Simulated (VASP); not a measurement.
# Lattice of MgMnGe across functionals and dispersion corrections, part 2 of 3

Which functional gives the lattice of MgMnGe as experiment finds it, and is a dearer one worth its cost? The start is a cell from a database of measured crystal structures.

VASP 6.6.1, plane waves and PAW; the level of theory is named at each step.

Still holding for the runs below: The magnetic state follows from one typed start and may not be the lowest. The k-mesh is coarse for a metal.

So far. Step 2 (Relaxation with PBEsol): It ends with a largest force of 0.005 eV/Å and a pressure of 0.02 GPa. The volume lies -8.7 % from that of the database's start, which holds the thermal and zero-point expansion of its experiment. The conventional cell has a = 3.825 and c = 6.443 Å. The largest moment is 1.97 μB.

### 3. Relaxation with LDA

This step: LDA, spin-polarised from a ferromagnetic start; plane waves and PAW (Mg, Mn_pv, Ge_d) (VASP 6.6.1).

LDA, the lowest rung, knows the local density alone.

File INCAR:

```
SYSTEM = MgMnGe
PREC = Accurate
ENCUT = 520
EDIFF = 1E-06
NELM = 100
ISMEAR = -1
SIGMA = 0.05
LREAL = .FALSE.
ALGO = Normal
GGA = CA
NBANDS = 43
ISPIN = 2
MAGMOM = 0 0 4 4 0 0
LASPH = .TRUE.
LMAXMIX = 4
LORBIT = 11
LWAVE = .FALSE.
LCHARG = .FALSE.
KPAR = 2
IBRION = 2
NSW = 60
ISIF = 3
EDIFFG = -0.01
```

File POSCAR:

```
MgMnGe
1.0
    3.9700000000      0.0000000000      0.0000000000
    0.0000000000      3.9700000000      0.0000000000
    0.0000000000      0.0000000000      6.5520000000
Mg Mn Ge
2 2 2
Direct
    0.5000000000      0.0000000000      0.1623000000
    0.0000000000      0.5000000000      0.8377000000
    0.0000000000      0.0000000000      0.5000000000
    0.5000000000      0.5000000000      0.5000000000
    0.5000000000      0.0000000000      0.7483000000
    0.0000000000      0.5000000000      0.2517000000
```

File KPOINTS:

```
Automatic mesh
0
Gamma
6 6 4
0 0 0
```

PAW data sets: Mg, Mn_pv and Ge_d (PBE family, release 64).

Run with:

```sh
$ mpirun -np 2 vasp_std
```

What it wrote:

```text
[banner, memory and clock lines left out]
running    2 mpi-ranks, on    1 nodes
 distrk:  each k-point on    1 cores,    2 groups
 distr:  one band on    1 cores,    1 groups

 POSCAR found type information on POSCAR MgMnGe
 POSCAR found :  3 types and       6 ions
 [... a notice as in an earlier step ...]

 LDA part: xc-table for (Slater(with rela. corr.)+CA(PZ))
 , standard interpolation
 POSCAR, INCAR and KPOINTS ok, starting setup
 FFT: planning ... GRIDC
 FFT: planning ... GRID_SOFT
 FFT: planning ... GRID
 WAVECAR not read
 entering main loop
       N       E                     dE             d eps       ncg     rms          rms(c)
DAV:   1     0.608351236705E+03    0.60835E+03   -0.29287E+04  6686   0.285E+03
DAV:   2     0.559784190803E+02   -0.55237E+03   -0.52330E+03  5168   0.725E+02
DAV:   3    -0.329937635964E+02   -0.88972E+02   -0.86413E+02  5456   0.189E+02
DAV:   4    -0.376275474159E+02   -0.46338E+01   -0.46113E+01  6089   0.462E+01
DAV:   5    -0.377358969605E+02   -0.10835E+00   -0.10831E+00  5832   0.823E+00    0.210E+01
DAV:   6    -0.421521407896E+02   -0.44162E+01   -0.37733E+01  5645   0.445E+01    0.313E+01
DAV:   7    -0.347783259952E+02    0.73738E+01   -0.45696E+01  5707   0.380E+01    0.608E+00
DAV:   8    -0.347612775864E+02    0.17048E-01   -0.13639E+00  5753   0.675E+00    0.209E+00
DAV:   9    -0.347367382981E+02    0.24539E-01   -0.13194E-01  5989   0.174E+00    0.112E+00
DAV:  10    -0.347339618869E+02    0.27764E-02   -0.14857E-02  6020   0.609E-01    0.397E-01
DAV:  11    -0.347333927685E+02    0.56912E-03   -0.22437E-03  6240   0.350E-01    0.211E-01
DAV:  12    -0.347332156242E+02    0.17714E-03   -0.71225E-04  6193   0.150E-01    0.762E-02
DAV:  13    -0.347332149905E+02    0.63371E-06   -0.10542E-04  6077   0.565E-02    0.347E-02
DAV:  14    -0.347332093221E+02    0.56684E-05   -0.14342E-05  5320   0.315E-02    0.125E-02
DAV:  15    -0.347332091106E+02    0.21151E-06   -0.24151E-06  4659   0.883E-03
   1 F= -.34733209E+02 E0= -.34713843E+02  d E =-.347332E+02  mag=     3.9916
 curvature:   0.00 expect dE= 0.000E+00 dE for cont linesearch  0.000E+00
 trial: gam= 0.00000 g(F)=  0.208E+00 g(S)=  0.143E+01 ort = 0.000E+00 (trialstep = 0.100E+01)
 search vector abs. value=  0.164E+01
 bond charge predicted
       N       E                     dE             d eps       ncg     rms          rms(c)
DAV:   1    -0.795725714172E+02   -0.44839E+02   -0.44189E+02  5855   0.190E+02    0.628E+01
DAV:   2    -0.104885806282E+03   -0.25313E+02   -0.43031E+02  5301   0.166E+02    0.880E+01
DAV:   3    -0.380686359132E+02    0.66817E+02   -0.32661E+02  5766   0.119E+02    0.226E+01
DAV:   4    -0.365999071010E+02    0.14687E+01   -0.11906E+01  6043   0.159E+01    0.158E+01
DAV:   5    -0.354913023587E+02    0.11086E+01   -0.12927E+00  6016   0.751E+00    0.124E+01
DAV:   6    -0.352041135340E+02    0.28719E+00   -0.26702E-01  5854   0.283E+00    0.648E+00
DAV:   7    -0.352120739580E+02   -0.79604E-02   -0.10833E-01  6528   0.216E+00    0.350E+00
DAV:   8    -0.352729944851E+02   -0.60921E-01   -0.51591E-02  6404   0.138E+00    0.228E+00
DAV:   9    -0.352859308235E+02   -0.12936E-01   -0.75381E-02  5845   0.177E+00    0.138E+00
DAV:  10    -0.352979492482E+02   -0.12018E-01   -0.19993E-02  5375   0.109E+00    0.307E-01
DAV:  11    -0.352978218977E+02    0.12735E-03   -0.16532E-03  6191   0.236E-01    0.283E-01
DAV:  12    -0.352979418863E+02   -0.11999E-03   -0.41357E-04  5644   0.154E-01    0.695E-02
DAV:  13    -0.352979416908E+02    0.19548E-06   -0.37234E-05  5931   0.363E-02    0.213E-02
DAV:  14    -0.352979432370E+02   -0.15462E-05   -0.81286E-06  4790   0.210E-02    0.142E-02
DAV:  15    -0.352979434767E+02   -0.23972E-06   -0.64035E-07  2885   0.655E-03
   2 F= -.35297943E+02 E0= -.35287178E+02  d E =-.564734E+00  mag=     3.0254
[... from here on, the cycles between the ionic steps are left out ...]
   3 F= -.35407880E+02 E0= -.35394967E+02  d E =-.674671E+00  mag=     3.2471
   4 F= -.35426212E+02 E0= -.35413833E+02  d E =-.183327E-01  mag=     3.2477
   5 F= -.35430796E+02 E0= -.35418836E+02  d E =-.229161E-01  mag=     3.2487
   6 F= -.35430806E+02 E0= -.35418865E+02  d E =-.229263E-01  mag=     3.2488
   7 F= -.35431489E+02 E0= -.35419544E+02  d E =-.683134E-03  mag=     3.2577
   8 F= -.35431489E+02 E0= -.35419543E+02  d E =-.683389E-03  mag=     3.2570
   9 F= -.35431490E+02 E0= -.35419545E+02  d E =-.684205E-03  mag=     3.2574
  10 F= -.35431490E+02 E0= -.35419543E+02  d E =-.684116E-03  mag=     3.2571
  11 F= -.35431617E+02 E0= -.35419680E+02  d E =-.127170E-03  mag=     3.2486
  12 F= -.35431624E+02 E0= -.35419690E+02  d E =-.133426E-03  mag=     3.2462
  13 F= -.35431600E+02 E0= -.35419669E+02  d E =0.232565E-04  mag=     3.2459
 trial-energy change:    0.000023  1 .order    0.000002   -0.000086    0.000089
 step:   0.3779(harm=  0.5654)  dis= 0.00040  next Energy=   -35.431637 (dE=-0.133E-04)
 bond charge predicted
       N       E                     dE             d eps       ncg     rms          rms(c)
DAV:   1    -0.354323799906E+02   -0.77958E-03   -0.11174E-02  6029   0.964E-01    0.244E-01
DAV:   2    -0.354329468540E+02   -0.56686E-03   -0.72526E-03  5711   0.729E-01    0.317E-01
DAV:   3    -0.354316950531E+02    0.12518E-02   -0.29983E-03  5753   0.449E-01    0.618E-02
DAV:   4    -0.354316365489E+02    0.58504E-04   -0.16306E-04  6276   0.854E-02    0.216E-02
DAV:   5    -0.354316315185E+02    0.50303E-05   -0.17206E-05  6056   0.327E-02    0.107E-02
DAV:   6    -0.354316301819E+02    0.13367E-05   -0.36977E-06  4886   0.166E-02    0.380E-03
DAV:   7    -0.354316301152E+02    0.66635E-07   -0.57211E-07  2708   0.684E-03
  14 F= -.35431630E+02 E0= -.35419697E+02  d E =-.660212E-05  mag=     3.2461
 curvature:  -0.56 expect dE=-0.711E-05 dE for cont linesearch -0.210E-07
 trial: gam= 0.13414 g(F)=  0.104E-04 g(S)=  0.221E-05 ort =-0.248E-05 (trialstep = 0.998E+00)
 search vector abs. value=  0.149E-04
 reached required accuracy - stopping structural energy minimisation
```

Wall time 7.4 min (2 MPI ranks of Intel Xeon 6975P-C (Granite Rapids), shared host); peak memory 0.63 GiB.

From OUTCAR (step 3):

```text
 Found     30 irreducible k-points:

   NELECT =      58.0000    total number of electrons

 E-fermi :   6.4736

 spin component 1
 k-point     1 :       0.0000    0.0000    0.0000
  band No.  band energies     occupation
    ...
     26       4.9879      1.00000
     27       5.3098      1.00000
     28       6.2436      0.99004
     29       6.2436      0.99004
     30       6.3536      0.91670
     31       7.4358      0.00000
     32       7.6864      0.00000
     33       9.5283      0.00000
     34      10.0532      0.00000
     35      10.0532      0.00000
    ...

 k-point     2 :       0.1667    0.0000    0.0000
  band No.  band energies     occupation
    ...
     26       4.9846      1.00000
     27       5.5251      1.00000
     28       5.7900      1.00000
     29       6.0858      0.99957
     30       6.1844      0.99693
     31       7.5176      0.00000
     32       7.9013      0.00000
     33       8.0539      0.00000
     34      10.0270      0.00000
     35      10.2466      0.00000
    ...

 k-point     3 :       0.3333    0.0000    0.0000
  band No.  band energies     occupation
    ...
     26       5.1610      1.00000
     27       5.2817      1.00000
     28       5.6016      1.00000
     29       5.6519      1.00000
     30       5.7287      1.00000
     31       6.7770      0.00231
     32       6.8084      0.00123
     33       7.9915      0.00000
     34       9.7174      0.00000
     35      10.4446      0.00000
    ...

 k-point     4 :       0.5000    0.0000    0.0000
  band No.  band energies     occupation
    ...
     28       5.1783      1.00000
     29       5.4422      1.00000
     30       5.4422      1.00000
     31       6.2988      0.97056
     32       6.2988      0.97056
     33       8.8685      0.00000
     34       8.8685      0.00000
     35      11.3289      0.00000
     36      11.3289      0.00000
     37      13.2603      0.00000
    ...

  Total       -0.0114922     -0.0114922      0.0032155      0.0000000      0.0000000      0.0000000
  in kB       -0.2023585     -0.2023585      0.0566191      0.0000000      0.0000000      0.0000000
  external PRESSURE =      -0.1160326 kB  Pullay stress =       0.0000000 kB

  energy-cutoff  :      520.00
  volume of cell :       90.99
      direct lattice vectors                 reciprocal lattice vectors
     3.787684928 -0.000000000 -0.000000000     0.264013512  0.000000000  0.000000000
     0.000000000  3.787684928  0.000000000    -0.000000000  0.264013512 -0.000000000
    -0.000000000  0.000000000  6.342247701     0.000000000  0.000000000  0.157672807

 POSITION                                       TOTAL-FORCE (eV/Angst)
 -----------------------------------------------------------------------------------
      1.89384      0.00000      1.07238        -0.000000      0.000000      0.008617
     -0.00000      1.89384      5.26987         0.000000     -0.000000     -0.008617
     -0.00000      0.00000      3.17112         0.000000     -0.000000      0.000000
      1.89384      1.89384      3.17112         0.000000      0.000000      0.000000
      1.89384      0.00000      4.66303        -0.000000      0.000000      0.005819
     -0.00000      1.89384      1.67922         0.000000     -0.000000     -0.005819
 -----------------------------------------------------------------------------------
    total drift:                                0.000000      0.000000      0.000000

  FREE ENERGIE OF THE ION-ELECTRON SYSTEM (eV)
  ---------------------------------------------------
  free  energy   TOTEN  =       -35.4316301152 eV

  energy  without entropy=      -35.4077641944  energy(sigma->0) =      -35.41969715

 total charge
# of ion       s       p       d       tot
------------------------------------------
    1        0.189   0.163   0.034   0.386
    2        0.189   0.163   0.034   0.386
    3        0.332   6.323   5.255  11.910
    4        0.332   6.323   5.255  11.910
    5        1.122   1.423  10.051  12.596
    6        1.122   1.423  10.051  12.596
--------------------------------------------------
tot          3.285  15.818  30.681  49.784

 magnetization (x)
# of ion       s       p       d       tot
------------------------------------------
    1       -0.005  -0.007  -0.001  -0.013
    2       -0.005  -0.007  -0.001  -0.013
    3        0.007   0.010   1.707   1.724
    4        0.007   0.010   1.707   1.724
    5       -0.006  -0.079   0.010  -0.075
    6       -0.006  -0.079   0.010  -0.075
--------------------------------------------------
tot         -0.010  -0.152   3.433   3.271

[... 9 parts as in an earlier step ...]

[... 9 further parts left out ...]
```

CONTCAR:

```
MgMnGe
   1.00000000000000
     3.7876849278367795   -0.0000000000000000   -0.0000000000000000
     0.0000000000000000    3.7876849278367795    0.0000000000000000
    -0.0000000000000000    0.0000000000000000    6.3422477007886187
  Mg              Mn              Ge
     2     2     2
Direct
     0.5000000000000000    0.0000000000000000    0.1690850628249635
     0.0000000000000000    0.5000000000000000    0.8309149371750365
     0.0000000000000000    0.0000000000000000    0.5000000000000000
     0.5000000000000000    0.5000000000000000    0.5000000000000000
     0.5000000000000000    0.0000000000000000    0.7352329305213542
     0.0000000000000000    0.5000000000000000    0.2647670694786458
```

The PAW data sets were made with PBE, though LDA sets exist; this is a small mismatch.

Relaxation path:

| step | energy less that of the first step (eV) | largest force (eV/Å) | pressure (GPa) | volume (Å³) |
| --- | --- | --- | --- | --- |
| 1 | 0.0000 | 1.3494 | -11.93 | 103.27 |
| 2 | -0.5647 | 0.1998 | 8.10 | 85.28 |
| 3 | -0.6747 | 0.3909 | 0.65 | 89.75 |
| 4 | -0.6930 | 0.1728 | 0.46 | 90.25 |
| 5 | -0.6976 | 0.0117 | 0.35 | 90.65 |
| 6 | -0.6976 | 0.0070 | 0.27 | 90.67 |
| 7 | -0.6983 | 0.0193 | -0.17 | 91.05 |
| 8 | -0.6983 | 0.0179 | 0.01 | 91.03 |
| 9 | -0.6983 | 0.0186 | -0.18 | 91.04 |
| 10 | -0.6983 | 0.0191 | -0.07 | 91.03 |
| 11 | -0.6984 | 0.0111 | -0.01 | 90.97 |
| 12 | -0.6984 | 0.0097 | 0.10 | 90.96 |
| 13 | -0.6984 | 0.0073 | -0.07 | 91.05 |
| 14 | -0.6984 | 0.0086 | -0.01 | 90.99 |

| conventional cell, symmetrised | before | after | change |
| --- | --- | --- | --- |
| a (Å) | 3.970 | 3.788 | -4.6 % |
| b (Å) | 3.970 | 3.788 | -4.6 % |
| c (Å) | 6.552 | 6.342 | -3.2 % |
| volume (Å³/atom) | 17.21 | 15.16 | -11.9 % |

The atoms that moved most (Å, as changes of fractional coordinates times the final cell):

| atom | dx | dy | dz | length |
| --- | --- | --- | --- | --- |
| Ge6 | 0.000 | 0.000 | 0.083 | 0.083 |
| Ge5 | 0.000 | 0.000 | -0.083 | 0.083 |
| Mg1 | 0.000 | 0.000 | 0.043 | 0.043 |
| Mg2 | 0.000 | 0.000 | -0.043 | 0.043 |

The relaxed structure:

```
Mg Mn Ge
1.0
     3.78768    0.00000    0.00000
     0.00000    3.78768    0.00000
     0.00000    0.00000    6.34225
Mg Mn Ge
2 2 2
Direct
  0.50000 0.00000 0.16909
  0.00000 0.50000 0.83091
  0.00000 0.00000 0.50000
  0.50000 0.50000 0.50000
  0.50000 0.00000 0.73523
  0.00000 0.50000 0.26477
```

This step gave:

* free energy (TOTEN): -35.43 eV
* energy at zero smearing: -35.42 eV
* Fermi energy: 6.474 eV
* pressure: -0.01160 GPa
* moment of the cell, from the last line of the log: 3.246 μB
* SCF cycles over all ionic steps: 110

Spin moment in the PAW sphere by atom:

| atom | spin moment in the PAW sphere (μB) |
| --- | --- |
| Mg1 | -0.01 |
| Mg2 | -0.01 |
| Mn3 | 1.72 |
| Mn4 | 1.72 |
| Ge5 | -0.07 |
| Ge6 | -0.07 |

It ends at 15.16 Å³/atom, -11.9 % from the start, with -0.01 GPa left. The conventional cell has a = 3.788 and c = 6.342 Å. The largest moment is 1.72 μB.

### 4. Relaxation with PBE

This step: PBE, spin-polarised from a ferromagnetic start; plane waves and PAW (Mg, Mn_pv, Ge_d) (VASP 6.6.1).

PBE, the usual starting point, adds the gradient of the density.

Changes to INCAR since step 3:

```diff
@@ -9,3 +9,3 @@
 ALGO = Normal
-GGA = CA
+GGA = PE
 NBANDS = 43
```

POSCAR is that of step 3.

KPOINTS is that of step 3.

Run with:

```sh
$ mpirun -np 2 vasp_std
```

What it wrote:

```text
[banner, memory and clock lines left out]
running    2 mpi-ranks, on    1 nodes
[...]
LDA part: xc-table for (Slater+PW92), standard interpolation
 POSCAR, INCAR and KPOINTS ok, starting setup
[...]
entering main loop
       N       E                     dE             d eps       ncg     rms          rms(c)
DAV:   1     0.612062120399E+03    0.61206E+03   -0.29387E+04  6694   0.286E+03
DAV:   2     0.595877373011E+02   -0.55247E+03   -0.52290E+03  5168   0.730E+02
DAV:   3    -0.288723659760E+02   -0.88460E+02   -0.85968E+02  5430   0.189E+02
DAV:   4    -0.334320350435E+02   -0.45597E+01   -0.45378E+01  6059   0.457E+01
[...]
DAV:  13    -0.311109503531E+02   -0.72075E-04   -0.33982E-04  5799   0.953E-02    0.458E-02
DAV:  14    -0.311109418211E+02    0.85320E-05   -0.24668E-05  6096   0.315E-02    0.190E-02
DAV:  15    -0.311109417761E+02    0.44987E-07   -0.64308E-06  4634   0.131E-02
   1 F= -.31110942E+02 E0= -.31092571E+02  d E =-.311109E+02  mag=     4.9335
[... from here on, the cycles between the ionic steps are left out ...]
   2 F= -.31236097E+02 E0= -.31219946E+02  d E =-.125156E+00  mag=     4.0106
   3 F= -.31239044E+02 E0= -.31224364E+02  d E =-.128102E+00  mag=     3.8958
   4 F= -.31239187E+02 E0= -.31224307E+02  d E =-.128245E+00  mag=     3.9097
   5 F= -.31251159E+02 E0= -.31236255E+02  d E =-.119724E-01  mag=     3.9107
   6 F= -.31253432E+02 E0= -.31238524E+02  d E =-.142452E-01  mag=     3.9125
   7 F= -.31253438E+02 E0= -.31238529E+02  d E =-.142512E-01  mag=     3.9125
   8 F= -.31253830E+02 E0= -.31238531E+02  d E =-.392046E-03  mag=     3.9439
   9 F= -.31253835E+02 E0= -.31238594E+02  d E =-.396952E-03  mag=     3.9389
  10 F= -.31253836E+02 E0= -.31238581E+02  d E =-.398123E-03  mag=     3.9401
  11 F= -.31253835E+02 E0= -.31238587E+02  d E =-.397510E-03  mag=     3.9395
  12 F= -.31253951E+02 E0= -.31238738E+02  d E =-.115220E-03  mag=     3.9334
  13 F= -.31253975E+02 E0= -.31238796E+02  d E =-.139301E-03  mag=     3.9271
  14 F= -.31253978E+02 E0= -.31238792E+02  d E =-.142319E-03  mag=     3.9283
  15 F= -.31254007E+02 E0= -.31238838E+02  d E =-.292712E-04  mag=     3.9278
 trial-energy change:   -0.000029  1 .order   -0.000031   -0.000041   -0.000020
 step:   2.6138(harm=  2.6138)  dis= 0.00226  next Energy=   -31.254018 (dE=-0.403E-04)
 reached required accuracy - stopping structural energy minimisation
```

Elapsed: 8.5 min, on 2 MPI ranks; peak memory 0.74 GiB; 17 min of CPU time.

OUTCAR, selected parts (step 4):

```text
  Total        0.0319084      0.0319084      0.0513532      0.0000000      0.0000000     -0.0000000
  in kB        0.5218685      0.5218685      0.8398907      0.0000000      0.0000000     -0.0000000
  external PRESSURE =       0.6278759 kB  Pullay stress =       0.0000000 kB

 POSITION                                       TOTAL-FORCE (eV/Angst)
 -----------------------------------------------------------------------------------
      1.93948     -0.00000      1.10064        -0.000000     -0.000000      0.006033
     -0.00000      1.93948      5.41004         0.000000      0.000000     -0.006033
     -0.00000     -0.00000      3.25534         0.000000     -0.000000      0.000000
      1.93948      1.93948      3.25534        -0.000000      0.000000      0.000000
      1.93948     -0.00000      4.80750        -0.000000     -0.000000      0.006678
      3.87895      1.93948      1.70318         0.000000      0.000000     -0.006678
 -----------------------------------------------------------------------------------
    total drift:                                0.000000      0.000000     -0.000000

  FREE ENERGIE OF THE ION-ELECTRON SYSTEM (eV)
  ---------------------------------------------------
  free  energy   TOTEN  =       -31.2540069516 eV

  energy  without entropy=      -31.2236699646  energy(sigma->0) =      -31.23883846

 magnetization (x)
# of ion       s       p       d       tot
------------------------------------------
    1       -0.006  -0.010  -0.001  -0.017
    2       -0.006  -0.010  -0.001  -0.017
    3        0.014   0.014   2.096   2.124
    4        0.014   0.014   2.096   2.124
    5       -0.008  -0.110   0.009  -0.110
    6       -0.008  -0.110   0.009  -0.110
--------------------------------------------------
tot         -0.001  -0.210   4.207   3.995

[... 2 parts as in an earlier step ...]

[... 2 further parts left out ...]
[key lines of the parts left out:]
E-fermi :   6.0904
```

The steps of the relaxation:

| step | energy less that of the first step (eV) | largest force (eV/Å) | pressure (GPa) | volume (Å³) |
| --- | --- | --- | --- | --- |
| 1 | 0.0000 | 0.7041 | -3.59 | 103.27 |
| 2 | -0.1252 | 0.3249 | -0.20 | 97.60 |
| 3 | -0.1281 | 0.2092 | 0.91 | 96.51 |
| 4 | -0.1282 | 0.2260 | 0.83 | 96.66 |
| 5 | -0.1402 | 0.0842 | 0.44 | 97.30 |
| 6 | -0.1425 | 0.0166 | 0.19 | 97.77 |
| 7 | -0.1425 | 0.0201 | 0.22 | 97.74 |
| 8 | -0.1429 | 0.0252 | -0.14 | 98.11 |
| 9 | -0.1429 | 0.0245 | -0.05 | 98.05 |
| 10 | -0.1429 | 0.0247 | -0.12 | 98.07 |
| 11 | -0.1429 | 0.0245 | -0.05 | 98.06 |
| 12 | -0.1430 | 0.0176 | -0.02 | 98.01 |
| 13 | -0.1430 | 0.0120 | 0.04 | 97.96 |
| 14 | -0.1430 | 0.0117 | 0.00 | 97.97 |
| 15 | -0.1431 | 0.0067 | 0.06 | 97.96 |

| conventional cell, symmetrised | before | after | change |
| --- | --- | --- | --- |
| a (Å) | 3.970 | 3.879 | -2.3 % |
| b (Å) | 3.970 | 3.879 | -2.3 % |
| c (Å) | 6.552 | 6.511 | -0.6 % |
| volume (Å³/atom) | 17.21 | 16.33 | -5.1 % |

The atoms that moved most (Å, as changes of fractional coordinates times the final cell):

| atom | dx | dy | dz | length |
| --- | --- | --- | --- | --- |
| Ge6 | 0.000 | 0.000 | 0.064 | 0.064 |
| Ge5 | 0.000 | 0.000 | -0.064 | 0.064 |
| Mg2 | 0.000 | 0.000 | -0.044 | 0.044 |
| Mg1 | 0.000 | 0.000 | 0.044 | 0.044 |

The relaxed structure:

```xyz
6
Lattice="3.8790 0.0000 0.0000 0.0000 3.8790 0.0000 0.0000 0.0000 6.5107" Properties=species:S:1:pos:R:3 pbc="T T T"
Mg    1.9395    0.0000    1.1006
Mg    0.0000    1.9395    5.4100
Mn    0.0000    0.0000    3.2553
Mn    1.9395    1.9395    3.2553
Ge    1.9395    0.0000    4.8075
Ge    0.0000    1.9395    1.7032
```

Spin moment in the PAW sphere by atom:

| atom | spin moment in the PAW sphere (μB) |
| --- | --- |
| Mg1 | -0.02 |
| Mg2 | -0.02 |
| Mn3 | 2.12 |
| Mn4 | 2.12 |
| Ge5 | -0.11 |
| Ge6 | -0.11 |

It ends at 16.33 Å³/atom, -5.1 % from the start, with 0.06 GPa left. The conventional cell has a = 3.879 and c = 6.511 Å. Against its usual tendency, PBE gives a cell smaller than the listed one. The largest moment is 2.12 μB.

[end of part 2 of 3]

[Lines on the potential files, build, host, timing and source positions are cut from VASP's logs without a mark.]

[Logs are printed without paths, hosts, clocks, repeated set-up lines and the standing remarks that a program may print on its own settings, such as how far it seeks lower states.]

[Hosts, paths, dates, database ids (printed as entryN), source tags and the programs' standing remarks are cut or masked in the printed files.]

[A measured line is paired with the nearest computed mode of its activity, which favours agreement.]

[In band tables of VASP the shares of atoms and orbitals are scaled to a sum of 1 inside the atoms' spheres.]
